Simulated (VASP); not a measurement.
# SrFe2As2: what a Hubbard U does to the moments

How do the moments of SrFe2As2 change with U? The starting structure is a measured crystal structure from the Crystallography Open Database. The reference starts from antiferromagnetic moments, in one pattern that fits into this cell.

Calculated with VASP 6.6.1; Kohn-Sham DFT with plane waves and PAW; PBEsol, PBEsol+U (Fe d 1 eV), PBEsol+U (Fe d 2 eV) and PBEsol+U (Fe d 4 eV).

### Step 1. The starting structure

The structure is orthorhombic, space group Fmmm (No. 69). The conventional cell has a = 5.518 Å, b = 5.578 Å, c = 12.296 Å, α = 90.00°, β = 90.00°, γ = 90.00°. Nearest to Sr lie 8 As at 3.24 to 3.27 Å. As has 4 Fe at 2.39 Å and 4 Sr at 3.24 to 3.27 Å nearest. Nearest to Fe lie 4 As at 2.39 Å. Farther neighbours are not listed.

### Step 2. Run with PBEsol

PBEsol restores the gradient expansion of exchange and is tuned for the cells of solids.

The input, INCAR:

```
SYSTEM = SrFe2As2
PREC = Accurate
ENCUT = 400
EDIFF = 1E-06
NELM = 150
ISMEAR = 1
SIGMA = 0.1
LREAL = .FALSE.
ALGO = Normal
GGA = PS
NBANDS = 26
ISPIN = 2
MAGMOM = 0 0 0 3 -3
LMAXMIX = 4
LORBIT = 11
LWAVE = .FALSE.
LCHARG = .FALSE.
KPAR = 4
```

The input, POSCAR:

```
SrFe2As2
1.0
    0.0000000000      2.7891500000      6.1482500000
    2.7587500000      0.0000000000      6.1482500000
    2.7587500000      2.7891500000      0.0000000000
Sr As Fe
1 2 2
Direct
    0.0000000000      0.0000000000      0.0000000000
    0.6388000000      0.6388000000      0.3612000000
    0.3612000000      0.3612000000      0.6388000000
    0.2500000000      0.2500000000      0.2500000000
    0.7500000000      0.7500000000      0.7500000000
```

The input, KPOINTS:

```
Automatic mesh
0
Gamma
8 8 8
0 0 0
```

Potentials, in the order of the species: Sr_sv, As and Fe (PBE family, release 64).

Run with:

```console
$ mpirun -np 4 vasp_std
```

What it wrote:

```text
[banner, memory and clock lines left out]
running    4 mpi-ranks, on    1 nodes
 distrk:  each k-point on    1 cores,    4 groups
 distr:  one band on    1 cores,    1 groups

 POSCAR found type information on POSCAR SrAsFe
 POSCAR found :  3 types and       5 ions
|                                                                             |
|               ----> ADVICE to this user running VASP <----                  |
|                                                                             |
|     You enforced a specific xc type in the INCAR file but a different       |
|     [... a line on the potential file left out ...]
|     I HOPE YOU KNOW WHAT YOU ARE DOING!                                     |
|                                                                             |

 LDA part: xc-table for (Slater+PW92), standard interpolation
 POSCAR, INCAR and KPOINTS ok, starting setup
 FFT: planning ... GRIDC
 FFT: planning ... GRID_SOFT
 FFT: planning ... GRID
 WAVECAR not read
 entering main loop
       N       E                     dE             d eps       ncg     rms          rms(c)
DAV:   1     0.241051410262E+03    0.24105E+03   -0.13122E+04  9880   0.113E+03
DAV:   2    -0.150989212733E+02   -0.25615E+03   -0.24571E+03  9892   0.302E+02
DAV:   3    -0.352796409201E+02   -0.20181E+02   -0.19546E+02 13012   0.918E+01
DAV:   4    -0.363139263547E+02   -0.10343E+01   -0.10248E+01 16494   0.200E+01
DAV:   5    -0.363504959529E+02   -0.36570E-01   -0.36522E-01 14660   0.293E+00    0.281E+01
DAV:   6    -0.484072014168E+02   -0.12057E+02   -0.10517E+02 14092   0.123E+02    0.454E+01
DAV:   7    -0.323428332516E+02    0.16064E+02   -0.56113E+01 12794   0.101E+02    0.721E+00
DAV:   8    -0.327675120274E+02   -0.42468E+00   -0.56429E+00 12796   0.116E+01    0.688E+00
DAV:   9    -0.325833896858E+02    0.18412E+00   -0.74932E-01 16948   0.869E+00    0.316E+00
DAV:  10    -0.325847493776E+02   -0.13597E-02   -0.53187E-02 12588   0.140E+00    0.184E+00
DAV:  11    -0.325869488522E+02   -0.21995E-02   -0.17220E-02 15546   0.155E+00    0.913E-01
DAV:  12    -0.325845679182E+02    0.23809E-02   -0.75824E-03 15974   0.102E+00    0.248E-01
DAV:  13    -0.325848533962E+02   -0.28548E-03   -0.15782E-03 15230   0.352E-01    0.230E-01
DAV:  14    -0.325849527039E+02   -0.99308E-04   -0.29089E-04 16302   0.204E-01    0.162E-01
DAV:  15    -0.325850647242E+02   -0.11202E-03   -0.37835E-04 15342   0.247E-01    0.100E-01
DAV:  16    -0.325850803410E+02   -0.15617E-04   -0.15888E-04 15660   0.152E-01    0.391E-02
DAV:  17    -0.325850823389E+02   -0.19979E-05   -0.67081E-05 16310   0.102E-01    0.650E-03
DAV:  18    -0.325850824749E+02   -0.13606E-06   -0.62588E-06 10740   0.155E-02
   1 F= -.32585082E+02 E0= -.32586444E+02  d E =0.408564E-02  mag=     0.0000
```

The job ended after 88 s (4 MPI ranks of AMD EPYC 9R45, shared host; peak memory 1.8 GiB; 5.8 min of CPU time).

Lines that name or quote the potential files are left out of all logs, and their timing lines are given in words.

Parts of OUTCAR (step 2):

```text
ion  position               nearest neighbor table
   1  0.000  0.000  0.000-   2 3.24   2 3.24   3 3.24   3 3.24   3 3.27   2 3.27   2 3.27   3 3.27
                             4 3.65   5 3.65   5 3.65   4 3.65   5 3.65   4 3.65   5 3.65   4 3.65
   2  0.639  0.639  0.361-   4 2.39   4 2.39   5 2.39   5 2.39   1 3.24   1 3.24   1 3.27   1 3.27

  LATTYP: Found a face centered orthorhombic cell.
 ALAT       =     5.5175000000
 B/A-ratio  =     1.0110194835
 C/A-ratio  =     2.2286361577

 Subroutine GETGRP returns: Found  8 space group operations
 (whereof  8 operations were pure point group operations)

The static configuration has the point symmetry D_2h.

 Found     95 irreducible k-points:

   k-points           NKPTS =     95   k-points in BZ     NKDIM =     95   number of bands    NBANDS=     26

   dimension x,y,z NGX =    48 NGY =   48 NGZ =   28
   dimension x,y,z NGXF=    96 NGYF=   96 NGZF=   56

   ENCUT  =  400.0 eV  29.40 Ry    5.42 a.u.  11.01 10.99  6.40*2*pi/ulx,y,z

   NELECT =      36.0000    total number of electrons

 k-points in reciprocal lattice and weights: Automatic mesh
   0.00000000  0.00000000  0.00000000       0.002
   0.12500000  0.00000000  0.00000000       0.016
   0.25000000  0.00000000  0.00000000       0.016
   0.37500000 -0.00000000  0.00000000       0.016
   0.50000000  0.00000000  0.00000000       0.008
   0.12500000  0.12500000  0.00000000       0.004
   0.25000000  0.12500000  0.00000000       0.016
   0.37500000  0.12500000  0.00000000       0.016
   0.50000000  0.12500000  0.00000000       0.016
[...]
-0.12500000  0.37500000  0.50000000       0.004
   0.00000000  0.50000000  0.50000000       0.002

 average (electrostatic) potential at core
       1 -36.3448       2 -49.2807       3 -49.2807       4 -43.9441       5 -43.9441

 E-fermi :   4.9574

 spin component 1
 k-point     1 :       0.0000    0.0000    0.0000
  band No.  band energies     occupation
    ...
     14       3.3366      1.00000
     15       4.6121      1.00001
     16       4.7904      1.01986
     17       4.7936      1.02130
     18       4.8141      1.03049
     19       5.6309     -0.00000
     20       5.6494     -0.00000
     21       7.2155      0.00000
     22       7.2388      0.00000
     23       7.3210      0.00000
    ...

 k-point     2 :       0.1250    0.0000    0.0000
  band No.  band energies     occupation
    ...
     14       3.3696      1.00000
     15       4.3946      1.00000
     16       4.6370      1.00003
     17       4.6981      1.00076
     18       4.8481      1.03229
     19       5.5677     -0.00000
     20       5.7004     -0.00000
     21       6.8809     -0.00000
     22       7.0018      0.00000
     23       7.5156      0.00000
    ...

 k-point     3 :       0.2500    0.0000    0.0000
  band No.  band energies     occupation
    ...
     14       3.3682      1.00000
     15       3.9860      1.00000
     16       4.4369      1.00000
     17       4.4568      1.00000
     18       4.8493      1.03165
     19       5.3250     -0.00000
     20       5.8998     -0.00000
     21       6.6436     -0.00000
     22       7.0216      0.00000
     23       7.5318      0.00000
    ...

 k-point     4 :       0.3750   -0.0000    0.0000
  band No.  band energies     occupation
    ...
     14       3.2894      1.00000
     15       3.6776      1.00000
     16       4.0943      1.00000
     17       4.2738      1.00000
     18       4.7664      1.01056
     19       5.3198     -0.00000
     20       5.9591     -0.00000
     21       6.5175     -0.00000
     22       6.7137     -0.00000
     23       7.9140      0.00000
    ...

 k-point     5 :       0.5000    0.0000    0.0000
  band No.  band energies     occupation
    ...
     14       3.4740      1.00000
     15       3.4785      1.00000
     16       3.8293      1.00000
     17       4.2272      1.00000
     18       4.7042      1.00100
     19       5.4939     -0.00000
     20       5.8958     -0.00000
     21       6.1049     -0.00000
     22       6.9767      0.00000
     23       7.7793      0.00000
    ...

 k-point     6 :       0.1250    0.1250    0.0000
  band No.  band energies     occupation
    ...
     14       3.3445      1.00000
     15       4.5277      1.00000
     16       4.8065      1.02724
     17       4.8111      1.02927
     18       4.8119      1.02959
     19       5.6309     -0.00000
     20       5.7744     -0.00000
     21       6.9489     -0.00000
     22       7.2302      0.00000
     23       7.2429      0.00000
    ...

  Total       -2.5862899     -3.2561639     -3.9461598      0.0000000      0.0000000      0.0000000
  in kB      -43.7947503    -55.1380122    -66.8220073      0.0000000      0.0000000      0.0000000
  external PRESSURE =     -55.2515899 kB  Pullay stress =       0.0000000 kB

  energy-cutoff  :      400.00
  volume of cell :       94.62
      direct lattice vectors                 reciprocal lattice vectors
     0.000000000  2.789150000  6.148250000    -0.181241504  0.179266085  0.081323954
     2.758750000  0.000000000  6.148250000     0.181241504 -0.179266085  0.081323954
     2.758750000  2.789150000  0.000000000     0.181241504  0.179266085 -0.081323954

 POSITION                                       TOTAL-FORCE (eV/Angst)
 -----------------------------------------------------------------------------------
      0.00000      0.00000      0.00000         0.000000     -0.000000     -0.000000
      2.75875      2.78915      7.85500         0.000000     -0.000000      1.058142
      2.75875      2.78915      4.44150         0.000000     -0.000000     -1.058142
      1.37938      1.39457      3.07412         0.000000     -0.000000      0.000000
      4.13813      4.18372      9.22237        -0.000000      0.000000     -0.000000
 -----------------------------------------------------------------------------------
    total drift:                                0.000000     -0.000000      0.000000

  FREE ENERGIE OF THE ION-ELECTRON SYSTEM (eV)
  ---------------------------------------------------
  free  energy   TOTEN  =       -32.5850824749 eV

  energy  without entropy=      -32.5891681154  energy(sigma->0) =      -32.58644436

 total charge
# of ion       s       p       d       tot
------------------------------------------
    1        2.007   5.734   0.233   7.974
    2        1.210   1.581   0.063   2.854
    3        1.210   1.581   0.063   2.854
    4        0.389   0.460   6.365   7.214
    5        0.389   0.460   6.365   7.214
--------------------------------------------------
tot          5.205   9.815  13.090  28.110

 magnetization (x)
# of ion       s       p       d       tot
------------------------------------------
    1        0.000   0.000   0.000   0.000
    2        0.000   0.000   0.000   0.000
    3        0.000   0.000   0.000   0.000
    4        0.021   0.035   1.673   1.730
    5       -0.021  -0.035  -1.673  -1.730
--------------------------------------------------
tot          0.000   0.000   0.000   0.000

[... 1 further part left out ...]
```

The PAW data sets were made with PBE, which is usual practice but a small mismatch for other functionals. At this level the cell is under a tension of 5.5 GPa, so at these settings it is away from equilibrium.

PBEsol: the moments inside the Fe spheres have a mean size of 1.73 μB, and the cell carries 0.00 μB, with no gap.

### Step 3. Run with PBEsol+U (Fe d 1 eV)

The U is chosen by hand, not computed for this crystal, and pushes the named shell towards whole occupations. Against step 2 the input has LDAU = .TRUE., LDAUTYPE = 2, LDAUL = -1 -1 2, LDAUU = 0 0 1, LDAUJ = 0 0 0, LDAUPRINT = 1 and LASPH = .TRUE..

Edit INCAR of step 2 so:

```diff
@@ -13,2 +13,9 @@
 MAGMOM = 0 0 0 3 -3
+LDAU = .TRUE.
+LDAUTYPE = 2
+LDAUL = -1 -1 2
+LDAUU = 0 0 1
+LDAUJ = 0 0 0
+LDAUPRINT = 1
+LASPH = .TRUE.
 LMAXMIX = 4
```

POSCAR is that of step 2.

KPOINTS is that of step 2.

Run with:

```console
$ mpirun -np 4 vasp_std
```

What it wrote:

```text
[banner, memory and clock lines left out]
running    4 mpi-ranks, on    1 nodes
[...]
[... a notice as in an earlier step ...]

 LDA part: xc-table for (Slater+PW92), standard interpolation
 POSCAR, INCAR and KPOINTS ok, starting setup
[...]
entering main loop
       N       E                     dE             d eps       ncg     rms          rms(c)
DAV:   1     0.242731989446E+03    0.24273E+03   -0.13143E+04  9880   0.114E+03
DAV:   2    -0.130642168912E+02   -0.25580E+03   -0.24561E+03  9886   0.301E+02
DAV:   3    -0.333219599264E+02   -0.20258E+02   -0.19650E+02 12926   0.927E+01
DAV:   4    -0.343420787916E+02   -0.10201E+01   -0.10112E+01 16446   0.199E+01
[...]
DAV:  19    -0.306859305827E+02   -0.10604E-04   -0.26432E-04 15582   0.879E-02    0.113E-02
DAV:  20    -0.306859374436E+02   -0.68609E-05   -0.18754E-05 14060   0.264E-02    0.538E-03
DAV:  21    -0.306859374923E+02   -0.48750E-07   -0.14323E-06  5752   0.977E-03
   1 F= -.30685937E+02 E0= -.30686752E+02  d E =0.244337E-02  mag=    -0.0000
```

It took 96 s on 4 MPI ranks; peak memory 1.9 GiB; 6.4 min of CPU time.

OUTCAR, selected parts (step 3):

```text
  Total       -0.8902615     -1.4251630     -2.4529890      0.0000000      0.0000000      0.0000000
  in kB      -15.0751775    -24.1328933    -41.5375099      0.0000000      0.0000000      0.0000000
  external PRESSURE =     -26.9151936 kB  Pullay stress =       0.0000000 kB

 POSITION                                       TOTAL-FORCE (eV/Angst)
 -----------------------------------------------------------------------------------
      0.00000      0.00000      0.00000         0.000000      0.000000     -0.000000
      2.75875      2.78915      7.85500         0.000000      0.000000      0.588380
      2.75875      2.78915      4.44150         0.000000      0.000000     -0.588380
      1.37938      1.39457      3.07412        -0.000000      0.000000     -0.000000
      4.13813      4.18372      9.22237         0.000000     -0.000000     -0.000000
 -----------------------------------------------------------------------------------
    total drift:                                0.000000     -0.000000      0.000000

  FREE ENERGIE OF THE ION-ELECTRON SYSTEM (eV)
  ---------------------------------------------------
  free  energy   TOTEN  =       -30.6859374923 eV

  energy  without entropy=      -30.6883808650  energy(sigma->0) =      -30.68675195

 magnetization (x)
# of ion       s       p       d       tot
------------------------------------------
    1        0.000   0.000   0.000   0.000
    2        0.000   0.000   0.000   0.000
    3        0.000   0.000   0.000   0.000
    4        0.028   0.048   2.199   2.275
    5       -0.028  -0.048  -2.199  -2.275
--------------------------------------------------
tot          0.000  -0.000   0.000  -0.000

[... 2 parts as in an earlier step ...]

[... 1 further part left out ...]
[key lines of the parts left out:]
E-fermi :   5.0639
```

PBEsol+U (Fe d 1 eV): the moments inside the Fe spheres have a mean size of 2.27 μB, and the cell carries 0.00 μB, with no gap.

### Step 4. Run with PBEsol+U (Fe d 2 eV)

Against step 2 the input has LDAU = .TRUE., LDAUTYPE = 2, LDAUL = -1 -1 2, LDAUU = 0 0 2, LDAUJ = 0 0 0, LDAUPRINT = 1 and LASPH = .TRUE..

Edit INCAR of step 3 so:

```diff
@@ -16,3 +16,3 @@
 LDAUL = -1 -1 2
-LDAUU = 0 0 1
+LDAUU = 0 0 2
 LDAUJ = 0 0 0
```

POSCAR is that of step 3.

KPOINTS is that of step 3.

Run with:

```console
$ mpirun -np 4 vasp_std
```

What it wrote:

```text
[... set-up lines as in an earlier step ...]
 entering main loop
       N       E                     dE             d eps       ncg     rms          rms(c)
DAV:   1     0.244255241216E+03    0.24426E+03   -0.13166E+04  9880   0.114E+03
DAV:   2    -0.111438119623E+02   -0.25540E+03   -0.24550E+03  9886   0.300E+02
DAV:   3    -0.314954737879E+02   -0.20352E+02   -0.19784E+02 12818   0.939E+01
DAV:   4    -0.325122146590E+02   -0.10167E+01   -0.10078E+01 16486   0.198E+01
[...]
DAV:  19    -0.290553764618E+02    0.39508E-05   -0.34696E-05 10818   0.410E-02    0.732E-03
DAV:  20    -0.290553810763E+02   -0.46145E-05   -0.57082E-06  6294   0.219E-02    0.379E-03
DAV:  21    -0.290553820482E+02   -0.97190E-06   -0.29048E-06  7902   0.104E-02
   1 F= -.29055382E+02 E0= -.29055639E+02  d E =0.770492E-03  mag=     0.0000
```

It took 92 s on 4 MPI ranks; peak memory 1.8 GiB.

(Part 1 of 2 ends here.)

[Lines on the potential files, build, host, timing and source positions are cut from VASP's logs without a mark.]

[Logs are printed without paths, hosts, clocks, repeated set-up lines and the standing remarks that a program may print on its own settings, such as how far it seeks lower states.]

[Hosts, paths, dates, database ids (printed as entryN), source tags and the programs' standing remarks are cut or masked in the printed files.]
